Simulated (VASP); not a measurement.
# Hf5Pb (P4/mmm) in VASP: notebook

Runs on Hf5Pb. Level: PBEsol. Tasks: single point.

Everything below comes from runs of VASP 6.6.1. Logs are shortened: lines on timing, memory, paths and dates and some standing lists are left out, and cuts for length are marked.

### Step 1. Starting point

It takes space group P4/mmm (No. 123, tetragonal). The conventional cell has a = 3.133 Å, b = 3.133 Å, c = 13.270 Å, α = 90.00°, β = 90.00°, γ = 90.00°. Around Hf (site symmetry 4mm) lie 12 Hf at 3.05 to 3.13 Å. Around Hf (site symmetry 4mm) lie 8 Hf at 3.05 to 3.13 Å and 4 Pb at 3.22 Å. Around Hf (site symmetry 4/mmm) lie 12 Hf at 3.12 to 3.13 Å. Pb (site symmetry 4/mmm) has 4 Pb at 3.13 Å and 8 Hf at 3.22 Å as nearest neighbours.

The cell comes from a database or a generator and needn't be the stable form of this composition.

### Step 2. Single point, PBEsol

File INCAR:

```
PREC = Accurate
ENCUT = 520
EDIFF = 1E-7
ISMEAR = 0
SIGMA = 0.1
LREAL = False
LASPH = True
NELM = 60
ALGO = Normal
ISIF = 2
LWAVE = False
LCHARG = True
GGA = PS
LELF = True
LVHAR = True
NBANDS = 41
```

File KPOINTS:

```
Automatic mesh
0
Gamma
  7 7 2
```

File POSCAR:

```
Hf5Pb
1.0
    3.1326151578      0.0000000000      0.0000000000
    0.0000000000      3.1326151578      0.0000000000
    0.0000000000      0.0000000000     13.2696573844
Hf Pb
5 1
Direct
    0.5000000000      0.5000000000      0.3344822800
    0.5000000000      0.5000000000      0.6655177200
    0.0000000000      0.0000000000      0.1759868000
    0.0000000000      0.0000000000      0.8240132000
    0.0000000000      0.0000000000      0.5000000000
    0.5000000000      0.5000000000      0.0000000000
```

Potentials or basis: VASP PAW PBE potentials, release 64 (Hf_pv, Pb_d).

Command:

```console
$ cat potpaw_PBE.64/Hf_pv/POTCAR potpaw_PBE.64/Pb_d/POTCAR > POTCAR
$ mpirun -np 1 vasp_std > vasp.out
```

OUTCAR:

```text
PREC = Accurate
   ENCUT = 520
   EDIFF = 1E-7
   ISMEAR = 0
   LREAL = False
   LASPH = True
   NELM = 60
   ISIF = 2
   GGA = PS

 ion  position               nearest neighbor table
   1  0.500  0.500  0.334-   3 3.05   3 3.05   3 3.05   3 3.05   5 3.12   5 3.12   5 3.12   5 3.12

   2  0.500  0.500  0.666-   4 3.05   4 3.05   4 3.05   4 3.05   5 3.12   5 3.12   5 3.12   5 3.12

   3  0.000  0.000  0.176-   1 3.05   1 3.05   1 3.05   1 3.05   6 3.22   6 3.22   6 3.22   6 3.22

   4  0.000  0.000  0.824-   2 3.05   2 3.05   2 3.05   2 3.05   6 3.22   6 3.22   6 3.22   6 3.22

   5  0.000  0.000  0.500-   1 3.12   2 3.12   1 3.12   2 3.12   1 3.12   2 3.12   1 3.12   2 3.12

   6  0.500  0.500  0.000-   3 3.22   4 3.22   3 3.22   4 3.22   3 3.22   4 3.22   3 3.22   4 3.22

  LATTYP: Found a simple tetragonal cell.
 ALAT       =     3.1326151578
 C/A-ratio  =     4.2359679424

  Lattice vectors:

 A1 = (   3.1326151578,   0.0000000000,   0.0000000000)
 A2 = (   0.0000000000,   3.1326151578,   0.0000000000)
 A3 = (   0.0000000000,   0.0000000000,  13.2696573844)

Analysis of symmetry for initial positions (statically):
=====================================================================
 Subroutine PRICEL returns:
 Original cell was already a primitive cell.

 Routine SETGRP: Setting up the symmetry group for a
 simple tetragonal supercell.

 Subroutine GETGRP returns: Found 16 space group operations
 (whereof 16 operations were pure point group operations)
 out of a pool of 16 trial point group operations.

The static configuration has the point symmetry D_4h.

Analysis of symmetry for dynamics (positions and initial velocities):
=====================================================================
 Subroutine PRICEL returns:
 Original cell was already a primitive cell.

 Routine SETGRP: Setting up the symmetry group for a
 simple tetragonal supercell.

 Subroutine GETGRP returns: Found 16 space group operations
 (whereof 16 operations were pure point group operations)
 out of a pool of 16 trial point group operations.

The dynamic configuration has the point symmetry D_4h.

 Subroutine INISYM returns: Found 16 space group operations
 (whereof 16 operations are pure point group operations),
 and found     1 'primitive' translations

----------------------------------------------------------------------------------------

                                     Primitive cell

  volume of cell :     130.2188

  direct lattice vectors                    reciprocal lattice vectors
     3.132615158  0.000000000  0.000000000     0.319222103  0.000000000  0.000000000
     0.000000000  3.132615158  0.000000000     0.000000000  0.319222103  0.000000000
     0.000000000  0.000000000 13.269657384     0.000000000  0.000000000  0.075359896

  length of vectors
     3.132615158  3.132615158 13.269657384     0.319222103  0.319222103  0.075359896

  position of ions in fractional coordinates (direct lattice)
     0.500000000  0.500000000  0.334482280
     0.500000000  0.500000000  0.665517720
     0.000000000  0.000000000  0.175986800
     0.000000000  0.000000000  0.824013200
     0.000000000  0.000000000  0.500000000
     0.500000000  0.500000000  0.000000000

  ion indices of the primitive-cell ions
   primitive index   ion index
                 1           1
                 2           2
                 3           3
                 4           4
                 5           5
                 6           6

----------------------------------------------------------------------------------------

 KPOINTS: Automatic mesh

Automatic generation of k-mesh.
 Grid dimensions read from file:
 generate k-points for:    7    7    2

 Generating k-lattice:

  Cartesian coordinates                     Fractional coordinates (reciprocal lattice)
     0.045603158  0.000000000  0.000000000     0.142857143  0.000000000  0.000000000
     0.000000000  0.045603158  0.000000000     0.000000000  0.142857143  0.000000000
     0.000000000  0.000000000  0.037679948     0.000000000  0.000000000  0.500000000

  Length of vectors
     0.045603158  0.045603158  0.037679948

  Shift w.r.t. Gamma in fractional coordinates (k-lattice)
     0.000000000  0.000000000  0.000000000

 Subroutine IBZKPT returns following result:
 ===========================================

 Found     20 irreducible k-points:

 Following reciprocal coordinates:
            Coordinates               Weight
  0.000000  0.000000  0.000000      1.000000
  0.142857  0.000000  0.000000      4.000000
  0.285714  0.000000  0.000000      4.000000
  0.428571  0.000000  0.000000      4.000000
  0.142857  0.142857  0.000000      4.000000
  0.285714  0.142857  0.000000      8.000000
[... 12 lines left out ...]
  0.428571  0.285714  0.500000      8.000000
  0.428571  0.428571  0.500000      4.000000
   k-points           NKPTS =     20   k-points in BZ     NKDIM =     20   number of bands    NBANDS=     41
   number of dos      NEDOS =    301   number of ions     NIONS =      6
   total plane-waves  NPLWV =  57600
   dimension x,y,z NGX =    24 NGY =   24 NGZ =  100
   dimension x,y,z NGXF=    48 NGYF=   48 NGZF=  200
   ions per type =               5   1
   NGX,Y,Z   is equivalent  to a cutoff of  12.74, 12.74, 12.53 a.u.
   NGXF,Y,Z  is equivalent  to a cutoff of  25.47, 25.47, 25.06 a.u.
 SYSTEM =  unknown system
   PREC   = accura    normal or accurate (medium, high low for compatibility)
   ISTART =      0    job   : 0-new  1-cont  2-samecut
   ICHARG =      2    charge: 1-file 2-atom 10-const
   ISPIN  =      1    spin polarized calculation?
   LNONCOLLINEAR =      F non collinear calculations
   LSORBIT =      F    spin-orbit coupling
   LASPH  =      T    aspherical Exc in radial PAW
   ENCUT  =  520.0 eV  38.22 Ry    6.18 a.u.   5.82  5.82 24.67*2*pi/ulx,y,z
   NELM   =     60;   NELMIN=  2; NELMDL= -5     # of ELM steps
   EDIFF  = 0.1E-06   stopping-criterion for ELM
   LREAL  =      F    real-space projection
   EDIFFG = 0.1E-05   stopping-criterion for IOM
   NSW    =      0    number of steps for IOM
   IBRION =     -1    ionic relax: 0-MD 1-quasi-New 2-CG
   NFREE  =      0    steps in history (QN), initial steepest desc. (CG)
   ISIF   =      2    stress and relaxation
   ISYM   =      2    0-nonsym 1-usesym 2-fastsym
   POTIM  = 0.5000    time-step for ionic-motion
   TEBEG  =    0.0;   TEEND  =   0.0 temperature during run
   PSTRESS=    0.0 pullay stress
   NELECT =      64.0000    total number of electrons
   NUPDOWN=      -1.0000    fix difference up-down
   EMIN   =  10.00;   EMAX   =-10.00  energy-range for DOS
   EFERMI =   0.00;   METHOD = LEGACY
   ISMEAR =     0;   SIGMA  =   0.10  broadening in eV -4-tet -1-fermi 0-gaus
   EFERMI_NEDOS =   21; number of points for ismear=-14 and -15
   IALGO  =     38    algorithm
   IMIX   =      4    mixing-type and parameters
     AMIX     =   0.40;   BMIX     =  1.00
     AMIX_MAG =   1.60;   BMIX_MAG =  1.00
  volume/ion in A,a.u.               =      21.70       146.46
  Fermi-wavevector in a.u.,A,eV,Ry     =   1.291944  2.441419 22.709733  1.669118
  Thomas-Fermi vector in A             =   2.423682
   LORBIT       =      0    0 simple, 1 ext, 2 COOP (PROOUT), +10 PAW based schemes
   GGA     = PS    functional components
   LHFCALC =     F    Hartree Fock is set to
   AEXX    =    0.0000 exact exchange contribution
   IVDW    =     0    specifies the selected vdW correction
   LEPSILON=     F    determine dielectric tensor
   LRPA    =     F    only Hartree local field effects (RPA)
 non-spin polarized calculation
 Gauss-broadening in eV      SIGMA  =   0.10
  energy-cutoff  :      520.00
  volume of cell :      130.22
 maximum number of plane-waves:      3544
 NGX is ok and might be reduce to    24
   NGX = 11   NGY = 11   NGZ = 49

 number of electron      63.9999991 magnetization

 Free energy of the ion-electron system (eV)
  ---------------------------------------------------
  ext. energy  EPLUGINS =         0.00000000
  ---------------------------------------------------
  free energy    TOTEN  =       -56.39696518 eV

  energy without entropy =      -56.35319745  energy(sigma->0) =      -56.37508131

 E-fermi :   6.0299     XC(G=0): -11.6125

 val. band max:        6.0244651960   @ k =   0.2857   0.1429   0.5000
 cond. band min:       6.0314848680   @ k =   0.2857   0.2857   0.0000
 fundamental gap:      0.0070196720
 Fermi energy:         6.0298531193

 k-point     1 :       0.0000    0.0000    0.0000
  band No.  band energies     occupation
      1     -24.8445      2.00000
      2     -24.8331      2.00000
      3     -24.4435      2.00000
      4     -24.4080      2.00000
      5     -24.4080      2.00000
      6     -24.4068      2.00000
[... 33 lines left out ...]
     40       9.0674      0.00000
     41       9.0674      0.00000

 k-point     2 :       0.1429    0.0000    0.0000
  band No.  band energies     occupation
      1     -24.8233      2.00000
      2     -24.8225      2.00000
      3     -24.5544      2.00000
      4     -24.5210      2.00000
      5     -24.3968      2.00000
      6     -24.3952      2.00000
[... 33 lines left out ...]
     40       8.6329      0.00000
     41       8.9614      0.00000

 k-point     3 :       0.2857    0.0000    0.0000
  band No.  band energies     occupation
      1     -24.8146      2.00000
      2     -24.8014      2.00000
      3     -24.7552      2.00000
      4     -24.7428      2.00000
      5     -24.4379      2.00000
      6     -24.3661      2.00000
[... 33 lines left out ...]
     40       8.0989      0.00000
     41       8.3975      0.00000

 k-point     4 :       0.4286    0.0000    0.0000
  band No.  band energies     occupation
      1     -24.9195      2.00000
      2     -24.9084      2.00000
      3     -24.8360      2.00000
      4     -24.8130      2.00000
      5     -24.5104      2.00000
      6     -24.4566      2.00000
[... 649 lines left out ...]
     40       8.3004      0.00000
     41       8.8926      0.00000

 k-point    19 :       0.4286    0.2857    0.5000
  band No.  band energies     occupation
      1     -24.8585      2.00000
      2     -24.8585      2.00000
      3     -24.7550      2.00000
      4     -24.7505      2.00000
      5     -24.6451      2.00000
      6     -24.6445      2.00000
[... 33 lines left out ...]
     40       8.4542      0.00000
     41       9.3835      0.00000

 k-point    20 :       0.4286    0.4286    0.5000
  band No.  band energies     occupation
      1     -24.8495      2.00000
      2     -24.8478      2.00000
      3     -24.8455      2.00000
      4     -24.8402      2.00000
      5     -24.6480      2.00000
      6     -24.6464      2.00000
[... 33 lines left out ...]
     40       8.6800      0.00000
     41      10.1554      0.00000

------------------------ aborting loop because EDIFF is reached ----------------------------------------

  FORCE on cell =-STRESS in cart. coord.  units (eV):
  Direction    XX          YY          ZZ          XY          YZ          ZX
  --------------------------------------------------------------------------------------
  -------------------------------------------------------------------------------------
  Total        1.4913690      1.4913690      2.6394223      0.0000000      0.0000000      0.0000000
  in kB       18.3494011     18.3494011     32.4747381      0.0000000      0.0000000      0.0000000
  external PRESSURE =      23.0578468 kB  Pullay stress =       0.0000000 kB

 VOLUME and BASIS-vectors are now :
 -----------------------------------------------------------------------------
  energy-cutoff  :      520.00
  volume of cell :      130.22
      direct lattice vectors                 reciprocal lattice vectors
     3.132615158  0.000000000  0.000000000     0.319222103  0.000000000  0.000000000
     0.000000000  3.132615158  0.000000000     0.000000000  0.319222103  0.000000000
     0.000000000  0.000000000 13.269657384     0.000000000  0.000000000  0.075359896

 POSITION                                       TOTAL-FORCE (eV/Angst)
 -----------------------------------------------------------------------------------
      1.56631      1.56631      4.43847         0.000000      0.000000      0.242676
      1.56631      1.56631      8.83119        -0.000000      0.000000     -0.242676
      0.00000      0.00000      2.33528        -0.000000     -0.000000      0.009406
      0.00000      0.00000     10.93437         0.000000     -0.000000     -0.009406
      0.00000      0.00000      6.63483        -0.000000     -0.000000      0.000000
      1.56631      1.56631      0.00000        -0.000000     -0.000000      0.000000
 -----------------------------------------------------------------------------------
    total drift:                                0.000000     -0.000000     -0.000000

  FREE ENERGIE OF THE ION-ELECTRON SYSTEM (eV)
  ---------------------------------------------------
  free  energy   TOTEN  =       -56.3969651797 eV

  energy  without entropy=      -56.3531974452  energy(sigma->0) =      -56.37508131
```

Wall time 1.7 min (1 thread of Intel Xeon Platinum 8488C (Sapphire Rapids), shared host); peak memory 0.27 GiB.

Results:

```yaml
Free_energy: -56.3970 eV
Pressure: 2.3 GPa
Largest_force: 0.243 eV/Å
Band_gap_on_the_k_mesh: none (metal or under the smearing width)
```

Forces on the atoms (eV/Å):
```
Hf   0.000  0.000  0.243
Hf   0.000  0.000 -0.243
Hf   0.000  0.000  0.009
Hf   0.000  0.000 -0.009
Hf   0.000  0.000  0.000
Pb   0.000  0.000  0.000
```

Stress tensor (GPa, compression positive):
```
1.83 0.00 0.00
0.00 1.83 0.00
0.00 0.00 3.25
```

Levels at points of the mesh, in eV from the Fermi level:
```
           k point  band 27  band 28  band 29  band 30  band 31  band 32  band 33  band 34  band 35  band 36
(0.00, 0.00, 0.00)    -2.23    -1.89    -1.19    -0.98     0.12     1.12     1.50     1.50     1.58     1.58
(0.00, 0.00, 0.50)    -2.24    -1.88    -1.11    -1.00     0.14     1.11     1.33     1.33     1.70     1.79
```

Caveat: the PAW data sets were made with another functional, which shifts forces and pressure a little. Spin-orbit coupling is left out, which matters for the levels of Hf, Pb.

### Step 3. Single point, PBEsol

This run uses another cell than the first one, of 22.27 Å³/atom, 1.026 times its volume.

File INCAR:

```
PREC = Accurate ; ENCUT = 520
EDIFF = 1E-6 ; ISMEAR = 0
SIGMA = 0.1 ; LREAL = False
LASPH = True ; NELM = 80
ALGO = Normal ; ISIF = 2
LWAVE = False ; LCHARG = False
GGA = PS ; NBANDS = 41
```

File KPOINTS:

```
regular mesh
0
Gamma
  7 7 2
```

Edit POSCAR of step 2 so:

```diff
@@ -2,5 +2,5 @@
 1.0
-    3.1326151578      0.0000000000      0.0000000000
-    0.0000000000      3.1326151578      0.0000000000
-    0.0000000000      0.0000000000     13.2696573844
+    3.1598566569      0.0000000000      0.0000000000
+    0.0000000000      3.1598566569      0.0000000000
+    0.0000000000      0.0000000000     13.3850515016
 Hf Pb
```

Potentials or basis: VASP PAW PBE potentials, release 64 (Hf_pv, Pb_d).

Command:

```console
$ cat potpaw_PBE.64/Hf_pv/POTCAR potpaw_PBE.64/Pb_d/POTCAR > POTCAR
$ mpirun -np 1 vasp_std > vasp.out
```

It took 84 s on 1 thread of Intel Xeon Platinum 8488C (Sapphire Rapids), shared host; peak memory 0.27 GiB.

It converged, with:

```yaml
Free_energy: -56.4159 eV
Pressure: -0.6 GPa
Largest_force: 0.172 eV/Å
Band_gap_on_the_k_mesh: none (metal or under the smearing width)
```

Forces on the atoms (eV/Å):
```
Hf   0.000  0.000  0.172
Hf   0.000  0.000 -0.172
Hf   0.000  0.000  0.108
Hf   0.000  0.000 -0.108
Hf   0.000  0.000  0.000
Pb   0.000  0.000  0.000
```

Stress tensor (GPa, compression positive):
```
-1.00  0.00  0.00
 0.00 -1.00  0.00
 0.00  0.00  0.27
```

Levels at points of the mesh, in eV from the Fermi level:
```csv
k point,band 28,band 29,band 30,band 31,band 32,band 33,band 34,band 35
"(0.00, 0.00, 0.00)",-1.81,-1.15,-0.92,0.15,1.12,1.49,1.49,1.56
"(0.00, 0.00, 0.50)",-1.79,-1.09,-0.94,0.17,1.11,1.32,1.32,1.66
```

Caveat: the PAW data sets were made with another functional, which shifts forces and pressure a little.

[end of part 1 of 2]
